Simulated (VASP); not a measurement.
**Gap, carriers and strain in Ca2Ge**

Wanted: where the band edges of Ca2Ge lie, how heavy the carriers are and how strain moves the gap. The start is a computed cell from the Materials Project.

Program: VASP 6.6.1. Level of theory: LDA; plane waves and PAW (Ca_sv, Ge_d), in the first sound run; inputs show where later runs differ. Results are calculated unless marked as measured.

### 1. Starting point

It takes space group Fm-3m (No. 225, cubic). The conventional cell has a = 7.187 Å, b = 7.187 Å, c = 7.187 Å, α = 90.00°, β = 90.00°, γ = 90.00°. Ca has 4 Ge at 3.11 Å nearest. Nearest to Ge lie 8 Ca at 3.11 Å. Farther neighbours are not listed.

As a file:

```cif
data_structure
_symmetry_space_group_name_H-M 'Fm-3m'
_symmetry_Int_Tables_number 225
_cell_length_a 7.1874
_cell_length_b 7.1874
_cell_length_c 7.1874
_cell_angle_alpha 90.000
_cell_angle_beta 90.000
_cell_angle_gamma 90.000
_cell_volume 371.29
loop_
_atom_site_label
_atom_site_type_symbol
_atom_site_symmetry_multiplicity
_atom_site_Wyckoff_symbol
_atom_site_fract_x
_atom_site_fract_y
_atom_site_fract_z
_atom_site_occupancy
Ca1 Ca 8 c 0.25000 0.25000 0.75000 1
Ge1 Ge 4 a 0.00000 0.00000 0.00000 1
```

### 2. Relaxation of the atoms

The cell is kept as given; the atoms are relaxed first, so that no residual force shifts the band edges.

Input file INCAR:

```
SYSTEM = Ca2Ge
PREC = Accurate
ENCUT = 410
EDIFF = 1E-06
NELM = 100
ISMEAR = 0
SIGMA = 0.02
LREAL = .FALSE.
ALGO = Normal
GGA = CA
NBANDS = 23
LORBIT = 11
LWAVE = .FALSE.
LCHARG = .FALSE.
KPAR = 4
IBRION = 2
NSW = 40
ISIF = 2
EDIFFG = -0.005
```

Input file POSCAR:

```
Ca2Ge
1.0
    0.0000000000      3.5937050000      3.5937050000
    3.5937050000      0.0000000000      3.5937050000
    3.5937050000      3.5937050000      0.0000000000
Ca Ge
2 1
Direct
    0.7500000000      0.7500000000      0.7500000000
    0.2500000000      0.2500000000      0.2500000000
    0.0000000000      0.0000000000      0.0000000000
```

Input file KPOINTS:

```
Automatic mesh
0
Gamma
8 8 8
0 0 0
```

The projector-augmented-wave data sets are Ca_sv and Ge_d (LDA family, release 64).

Run with:

```console
mpirun -np 4 vasp_std
```

Output:

```text
[banner, memory and clock lines left out]
running    4 mpi-ranks, on    1 nodes
 distrk:  each k-point on    1 cores,    4 groups
 distr:  one band on    1 cores,    1 groups

 POSCAR found type information on POSCAR CaGe
 POSCAR found :  2 types and       3 ions
 LDA part: xc-table for (Slater(with rela. corr.)+CA(PZ))
 , standard interpolation
 POSCAR, INCAR and KPOINTS ok, starting setup
 FFT: planning ... GRIDC
 FFT: planning ... GRID_SOFT
 FFT: planning ... GRID
 WAVECAR not read
 entering main loop
       N       E                     dE             d eps       ncg     rms          rms(c)
DAV:   1     0.295865908798E+03    0.29587E+03   -0.15639E+04  1474   0.203E+03
DAV:   2     0.216069413115E+02   -0.27426E+03   -0.26851E+03  1348   0.575E+02
DAV:   3    -0.792412260428E+01   -0.29531E+02   -0.29364E+02  1663   0.138E+02
DAV:   4    -0.121713102711E+02   -0.42472E+01   -0.42341E+01  2640   0.374E+01
DAV:   5    -0.122416753537E+02   -0.70365E-01   -0.70346E-01  1663   0.499E+00    0.563E+00
DAV:   6    -0.116432684354E+02    0.59841E+00   -0.12544E+00  1876   0.493E+00    0.297E+00
DAV:   7    -0.115336853767E+02    0.10958E+00   -0.41715E-01  1901   0.352E+00    0.786E-01
DAV:   8    -0.115291073597E+02    0.45780E-02   -0.57306E-02  1768   0.283E+00    0.147E-01
DAV:   9    -0.115288027492E+02    0.30461E-03   -0.10936E-02  1840   0.108E+00    0.121E-01
DAV:  10    -0.115286867019E+02    0.11605E-03   -0.25482E-03  1901   0.288E-01    0.297E-02
DAV:  11    -0.115286563104E+02    0.30391E-04   -0.19960E-04  1800   0.755E-02    0.662E-03
DAV:  12    -0.115286564912E+02   -0.18082E-06   -0.24743E-05  1752   0.226E-02    0.415E-03
DAV:  13    -0.115286563194E+02    0.17184E-06   -0.28183E-06  1511   0.182E-02
   1 F= -.11528656E+02 E0= -.11528656E+02  d E =-.115287E+02
 curvature:   0.00 expect dE= 0.000E+00 dE for cont linesearch  0.000E+00
 trial: gam= 0.00000 g(F)=  0.509E-48 g(S)=  0.000E+00 ort = 0.000E+00 (trialstep = 0.100E+01)
 search vector abs. value=  0.100E-09
 reached required accuracy - stopping structural energy minimisation
```

Elapsed: 33 s, on 4 MPI ranks of AMD EPYC 7R43, shared host; peak memory 0.64 GiB.

The logs omit lines about the potential files and the build; timing stands in the text.

From OUTCAR (step 2):

```text
ion  position               nearest neighbor table
   1  0.750  0.750  0.750-
   2  0.250  0.250  0.250-
   3  0.000  0.000  0.000-

  LATTYP: Found a face centered cubic cell.
 ALAT       =     7.1874100000

 Subroutine GETGRP returns: Found 48 space group operations
 (whereof 48 operations were pure point group operations)

The static configuration has the point symmetry O_h .

 Found     29 irreducible k-points:

   k-points           NKPTS =     29   k-points in BZ     NKDIM =     29   number of bands    NBANDS=     23

   dimension x,y,z NGX =    36 NGY =   36 NGZ =   36
   dimension x,y,z NGXF=    72 NGYF=   72 NGZF=   72

   ENCUT  =  410.0 eV  30.13 Ry    5.49 a.u.   8.39  8.39  8.39*2*pi/ulx,y,z

   NELECT =      34.0000    total number of electrons

 k-points in reciprocal lattice and weights: Automatic mesh
   0.00000000  0.00000000  0.00000000       0.002
   0.12500000  0.00000000  0.00000000       0.016
   0.25000000  0.00000000  0.00000000       0.016
   0.37500000  0.00000000  0.00000000       0.016
   0.50000000  0.00000000  0.00000000       0.008
   0.12500000  0.12500000  0.00000000       0.012
   0.25000000  0.12500000  0.00000000       0.047
   0.37500000  0.12500000  0.00000000       0.047
   0.50000000  0.12500000  0.00000000       0.047
[...]
-0.37500000  0.50000000  0.12500000       0.023
  -0.25000000  0.50000000  0.25000000       0.012

 average (electrostatic) potential at core
       1 -47.1855       2 -47.1855       3 -75.9792

 E-fermi :   2.1326

 k-point     1 :       0.0000    0.0000    0.0000
  band No.  band energies     occupation
    ...
     13     -19.4492      2.00000
     14      -5.2990      2.00000
     15       1.6012      2.00000
     16       1.6012      2.00000
     17       1.6012      2.00000
     18       3.1856      0.00000
     19       3.8122      0.00000
     20       3.8122      0.00000
     21       6.9557      0.00000
     22       6.9557      0.00000
    ...

 k-point     2 :       0.1250    0.0000    0.0000
  band No.  band energies     occupation
    ...
     13     -19.4545      2.00000
     14      -5.2255      2.00000
     15       1.1785      2.00000
     16       1.6474      2.00000
     17       1.6474      2.00000
     18       3.8060      0.00000
     19       3.8570      0.00000
     20       3.8570      0.00000
     21       6.3727      0.00000
     22       6.6347      0.00000
    ...

 k-point     3 :       0.2500    0.0000    0.0000
  band No.  band energies     occupation
    ...
     13     -19.4694      2.00000
     14      -5.0384      2.00000
     15       0.5936      2.00000
     16       1.7613      2.00000
     17       1.7613      2.00000
     18       4.0022      0.00000
     19       4.0022      0.00000
     20       4.7041      0.00000
     21       5.7421      0.00000
     22       6.1204      0.00000
    ...

  Total       -1.5176641     -1.5176641     -1.5176641      0.0000000      0.0000000     -0.0000000
  in kB      -26.1956386    -26.1956386    -26.1956386      0.0000000      0.0000000     -0.0000000
  external PRESSURE =     -26.1956386 kB  Pullay stress =       0.0000000 kB

  energy-cutoff  :      410.00
  volume of cell :       92.82
      direct lattice vectors                 reciprocal lattice vectors
     0.000000000  3.593705000  3.593705000    -0.139132177  0.139132177  0.139132177
     3.593705000  0.000000000  3.593705000     0.139132177 -0.139132177  0.139132177
     3.593705000  3.593705000  0.000000000     0.139132177  0.139132177 -0.139132177

 POSITION                                       TOTAL-FORCE (eV/Angst)
 -----------------------------------------------------------------------------------
      5.39056      5.39056      5.39056        -0.000000     -0.000000     -0.000000
      1.79685      1.79685      1.79685         0.000000      0.000000      0.000000
      0.00000      0.00000      0.00000         0.000000     -0.000000     -0.000000
 -----------------------------------------------------------------------------------
    total drift:                                0.000000      0.000000      0.000000

  FREE ENERGIE OF THE ION-ELECTRON SYSTEM (eV)
  ---------------------------------------------------
  free  energy   TOTEN  =       -11.5286563194 eV

  energy  without entropy=      -11.5286563194  energy(sigma->0) =      -11.52865632

 reached required accuracy - stopping structural energy minimisation

 total charge
# of ion       s       p       d       tot
------------------------------------------
    1        2.061   5.838   0.230   8.130
    2        2.061   5.838   0.230   8.130
    3        1.134   1.284   9.952  12.370
--------------------------------------------------
tot          5.257  12.960  10.412  28.630

[... 3 further parts left out ...]
```

The gap is read on the k-mesh alone, so it is an upper bound where the band edges lie off the mesh. The run keeps the 48 symmetry operations of its start, so it cannot find a distortion of lower symmetry.

The forces vanish from the start, and no atom moves.

This step gave:

| Quantity | Value |
| --- | --- |
| SCF cycles | 13 |
| electrons | 34 |
| bands | 23 |
| irreducible k-points | 29 |
| symmetry operations | 48 |
| free energy (TOTEN) | -11.53 eV |
| Fermi energy | 2.133 eV |
| pressure | -2.620 GPa |
| metallic | no |
| valence top at k | 0.5, 0.5, 0 |
| conduction bottom at k | 0.5, 0.5, 0 |
| least direct gap at k | 0.5, 0.5, 0 |
| gap on the k-mesh | 0.5449 eV |
| least direct gap on the k-mesh | 0.5449 eV |

### 3. Bands on a dense mesh

A dense even mesh and a path are solved together, since either alone can miss a band edge.

Edit INCAR of step 2 so:

```diff
@@ -10,3 +10,3 @@
 GGA = CA
-NBANDS = 23
+NBANDS = 30
 LORBIT = 11
@@ -15,5 +15,2 @@
 KPAR = 4
-IBRION = 2
-NSW = 40
 ISIF = 2
-EDIFFG = -0.005
```

POSCAR is that of step 2.

Input file KPOINTS:

```
Automatic mesh
0
Gamma
10 10 10
0 0 0
```

Input file KPOINTS_OPT:

```
Line mode
24
Line-mode
Reciprocal
  0.00000000   0.00000000   0.00000000 GAMMA
  0.50000000   0.00000000   0.50000000 X

  0.50000000   0.00000000   0.50000000 X
  0.50000000   0.25000000   0.75000000 W

  0.50000000   0.25000000   0.75000000 W
  0.37500000   0.37500000   0.75000000 K

  0.37500000   0.37500000   0.75000000 K
  0.00000000   0.00000000   0.00000000 GAMMA

  0.00000000   0.00000000   0.00000000 GAMMA
  0.50000000   0.50000000   0.50000000 L

  0.50000000   0.50000000   0.50000000 L
  0.62500000   0.25000000   0.62500000 U

  0.62500000   0.25000000   0.62500000 U
  0.50000000   0.25000000   0.75000000 W

  0.50000000   0.25000000   0.75000000 W
  0.50000000   0.50000000   0.50000000 L

  0.50000000   0.50000000   0.50000000 L
  0.37500000   0.37500000   0.75000000 K

  0.62500000   0.25000000   0.62500000 U
  0.50000000   0.00000000   0.50000000 X
```

Run with:

```console
mpirun -np 4 vasp_std
```

Output:

```text
[... set-up lines as in an earlier step ...]
 entering main loop
       N       E                     dE             d eps       ncg     rms          rms(c)
DAV:   1     0.319698237534E+03    0.31970E+03   -0.14492E+04  3314   0.155E+03
DAV:   2     0.294442682526E+02   -0.29025E+03   -0.27923E+03  2880   0.541E+02
DAV:   3    -0.737134941983E+01   -0.36816E+02   -0.36418E+02  3528   0.118E+02
DAV:   4    -0.121791584303E+02   -0.48078E+01   -0.47745E+01  5472   0.352E+01
DAV:   5    -0.122428810569E+02   -0.63723E-01   -0.63715E-01  3324   0.380E+00    0.558E+00
DAV:   6    -0.116453389759E+02    0.59754E+00   -0.55501E-01  3818   0.373E+00    0.288E+00
DAV:   7    -0.115349035722E+02    0.11044E+00   -0.27090E-01  3360   0.265E+00    0.851E-01
DAV:   8    -0.115296339361E+02    0.52696E-02   -0.46350E-02  3940   0.252E+00    0.157E-01
DAV:   9    -0.115288634004E+02    0.77054E-03   -0.53736E-03  3980   0.858E-01    0.100E-01
DAV:  10    -0.115288685232E+02   -0.51228E-05   -0.63513E-04  3440   0.179E-01    0.287E-02
DAV:  11    -0.115288268454E+02    0.41678E-04   -0.73502E-05  3354   0.505E-02    0.137E-02
DAV:  12    -0.115288188886E+02    0.79567E-05   -0.22699E-05  3518   0.353E-02    0.296E-03
DAV:  13    -0.115288190283E+02   -0.13973E-06   -0.24505E-06  3058   0.777E-03
   1 F= -.11528819E+02 E0= -.11528819E+02  d E =-.379403E-26
 Start KPOINTS_OPT (optional k-point list driver)
k-point batch [1-47\240]
       N       E                     dE             ncg
DAV:   1    -0.128356156034E+05   -0.43869E+05     3326
DAV:   2    -0.261271377226E+05   -0.13292E+05     2902
DAV:   3    -0.278615881301E+05   -0.17345E+04     4258
DAV:   4    -0.279870867198E+05   -0.12550E+03     4700
DAV:   5    -0.279903677171E+05   -0.32810E+01     3822
DAV:   6    -0.279904101129E+05   -0.42396E-01     4120
DAV:   7    -0.279904116769E+05   -0.15640E-02     3856
DAV:   8    -0.279904117174E+05   -0.40494E-04     4036
DAV:   9    -0.279904117183E+05   -0.93845E-06     2320
[...]
k-point batch [236-240\240]
       N       E                     dE             ncg
DAV:   1     0.343739113906E+05   -0.57183E+04      340
DAV:   2     0.329710169992E+05   -0.14029E+04      300
DAV:   3     0.327939842295E+05   -0.17703E+03      442
DAV:   4     0.327816781822E+05   -0.12306E+02      512
DAV:   5     0.327813471867E+05   -0.33100E+00      394
DAV:   6     0.327813438037E+05   -0.33830E-02      400
DAV:   7     0.327813436594E+05   -0.14434E-03      408
DAV:   8     0.327813436549E+05   -0.44283E-05      472
DAV:   9     0.327813436549E+05   -0.37231E-07      240
```

Elapsed: 3.7 min, on 4 MPI ranks; peak memory 0.98 GiB.

OUTCAR, selected parts (step 3):

```text
The static configuration has the point symmetry O_h .

 Found     47 irreducible k-points:

   k-points           NKPTS =     47   k-points in BZ     NKDIM =     47   number of bands    NBANDS=     30

   NELECT =      34.0000    total number of electrons

 E-fermi :   2.1464

 k-point     1 :       0.0000    0.0000    0.0000
  band No.  band energies     occupation
    ...
     13     -19.4494      2.00000
     14      -5.2995      2.00000
     15       1.6008      2.00000
     16       1.6008      2.00000
     17       1.6008      2.00000
     18       3.1855      0.00000
     19       3.8121      0.00000
     20       3.8121      0.00000
     21       6.9555      0.00000
     22       6.9555      0.00000
    ...

 k-point     2 :       0.1000    0.0000    0.0000
  band No.  band energies     occupation
    ...
     13     -19.4528      2.00000
     14      -5.2518      2.00000
     15       1.3006      2.00000
     16       1.6310      2.00000
     17       1.6310      2.00000
     18       3.6155      0.00000
     19       3.8405      0.00000
     20       3.8405      0.00000
     21       6.5301      0.00000
     22       6.7331      0.00000
    ...

  Total       -1.5206809     -1.5206809     -1.5206809      0.0000000      0.0000000     -0.0000000
  in kB      -26.2477089    -26.2477089    -26.2477089      0.0000000      0.0000000     -0.0000000
  external PRESSURE =     -26.2477089 kB  Pullay stress =       0.0000000 kB

 POSITION                                       TOTAL-FORCE (eV/Angst)
 -----------------------------------------------------------------------------------
      5.39056      5.39056      5.39056         0.000000      0.000000      0.000000
      1.79685      1.79685      1.79685        -0.000000     -0.000000     -0.000000
      0.00000      0.00000      0.00000         0.000000     -0.000000      0.000000
 -----------------------------------------------------------------------------------
    total drift:                                0.000000      0.000000      0.000000

  FREE ENERGIE OF THE ION-ELECTRON SYSTEM (eV)
  ---------------------------------------------------
  free  energy   TOTEN  =       -11.5288190283 eV

  energy  without entropy=      -11.5288190283  energy(sigma->0) =      -11.52881903

 total charge
# of ion       s       p       d       tot
------------------------------------------
    1        2.061   5.838   0.230   8.130
    2        2.061   5.838   0.230   8.130
    3        1.134   1.284   9.952  12.370
--------------------------------------------------
tot          5.257  12.960  10.412  28.629

[... 6 parts as in an earlier step ...]

[... 6 further parts left out ...]
```

This step gave:

| Quantity | Value |
| --- | --- |
| bands | 30 |
| irreducible k-points | 47 |
| Fermi energy | 2.146 eV |
| pressure | -2.625 GPa |
| least gap on mesh and path | 0.5452 eV |
| least direct gap on mesh and path | 0.5452 eV |
| valence top at k | 0.5, 0, 0.5 |
| conduction bottom at k | 0.5, 0, 0.5 |
| least direct gap at k | 0.5, 0, 0.5 |

Electronic bands along the path, in eV, zero at the valence-band top; v1 is the highest filled band, c1 the lowest empty one:

```
          point     v4     v3     v2     v1    c1    c2    c3    c4
              Γ  -7.30  -0.40  -0.40  -0.40  1.18  1.81  1.81  4.95
0.48 of the way  -6.98  -1.51  -0.21  -0.21  1.53  2.08  2.94  3.35
              X  -6.58  -1.99   0.00   0.00  0.55  1.64  2.45  3.81
0.52 of the way  -6.58  -1.77  -0.52  -0.20  0.88  2.08  2.53  3.59
              W  -6.58  -1.24  -1.24  -0.31  1.12  2.52  2.52  3.37
0.48 of the way  -6.59  -1.50  -0.99  -0.19  1.07  2.39  2.61  3.31
              K  -6.60  -1.60  -0.93  -0.01  0.97  2.31  2.64  3.26
0.48 of the way  -6.91  -1.53  -0.46  -0.17  1.89  2.12  3.18  3.54
              Γ  -7.30  -0.40  -0.40  -0.40  1.18  1.81  1.81  4.95
0.52 of the way  -7.02  -1.45  -0.23  -0.23  2.02  2.02  2.74  3.70
              L  -6.75  -1.95  -0.08  -0.08  2.40  2.40  2.52  2.91
0.52 of the way  -6.68  -1.72  -0.68  -0.05  1.55  2.58  2.74  3.18
              U  -6.60  -1.60  -0.93  -0.01  0.97  2.31  2.64  3.26
0.52 of the way  -6.59  -1.50  -0.99  -0.19  1.07  2.39  2.61  3.31
              W  -6.58  -1.24  -1.24  -0.31  1.12  2.52  2.52  3.37
0.48 of the way  -6.66  -1.65  -0.79  -0.09  1.45  2.54  2.83  3.02
              L  -6.75  -1.95  -0.08  -0.08  2.40  2.40  2.52  2.91
0.48 of the way  -6.69  -1.76  -0.61  -0.05  1.63  2.55  2.77  3.21
              K  -6.60  -1.60  -0.93  -0.01  0.97  2.31  2.64  3.26
      jump to U  -6.60  -1.60  -0.93  -0.01  0.97  2.31  2.64  3.26
0.52 of the way  -6.58  -1.90  -0.33   0.00  0.69  1.87  2.49  3.67
              X  -6.58  -1.99   0.00   0.00  0.55  1.64  2.45  3.81
```

Of the projections kept (Ca, Ge), the largest for each band there; the rest of the weight can lie on other orbitals:

| point | v4 | v3 | v2 | v1 | c1 | c2 | c3 | c4 |
| --- | --- | --- | --- | --- | --- | --- | --- | --- |
| Γ | Ge 0.94 | Ge 0.55 | Ge 0.55 | Ge 0.55 | Ge 0.73 | Ca 0.97 | Ca 0.97 | Ca 0.95 |
| X | Ge 0.95 | Ge 0.57 | Ge 0.76 | Ge 0.76 | Ca 0.94 | Ca 0.95 | Ca 1.00 | Ca 0.99 |
| W | Ge 0.95 | Ge 0.61 | Ge 0.61 | Ge 0.75 | Ca 0.75 | Ca 0.94 | Ca 0.94 | Ca 0.97 |
| K | Ge 0.95 | Ge 0.59 | Ge 0.66 | Ge 0.72 | Ca 0.87 | Ca 0.86 | Ca 0.99 | Ca 0.97 |
| Γ | Ge 0.94 | Ge 0.55 | Ge 0.55 | Ge 0.55 | Ge 0.73 | Ca 0.97 | Ca 0.97 | Ca 0.95 |
| L | Ge 0.94 | Ge 0.62 | Ge 0.63 | Ge 0.63 | Ca 0.96 | Ca 0.96 | Ca 0.74 | Ca 0.85 |

At this level the gap is 0.55 eV. At -2.6 GPa the cell is away from the equilibrium volume of this level: left free, it would shrink.

[end of part 1 of 9]

[Lines on the potential files, build, host, timing and source positions are cut from VASP's logs without a mark.]

[Logs are printed without paths, hosts, clocks, repeated set-up lines and the standing remarks that a program may print on its own settings, such as how far it seeks lower states.]

[Hosts, paths, dates, database ids (printed as entryN), source tags and the programs' standing remarks are cut or masked in the printed files.]

[In band tables of VASP the shares of atoms and orbitals are scaled to a sum of 1 inside the atoms' spheres.]
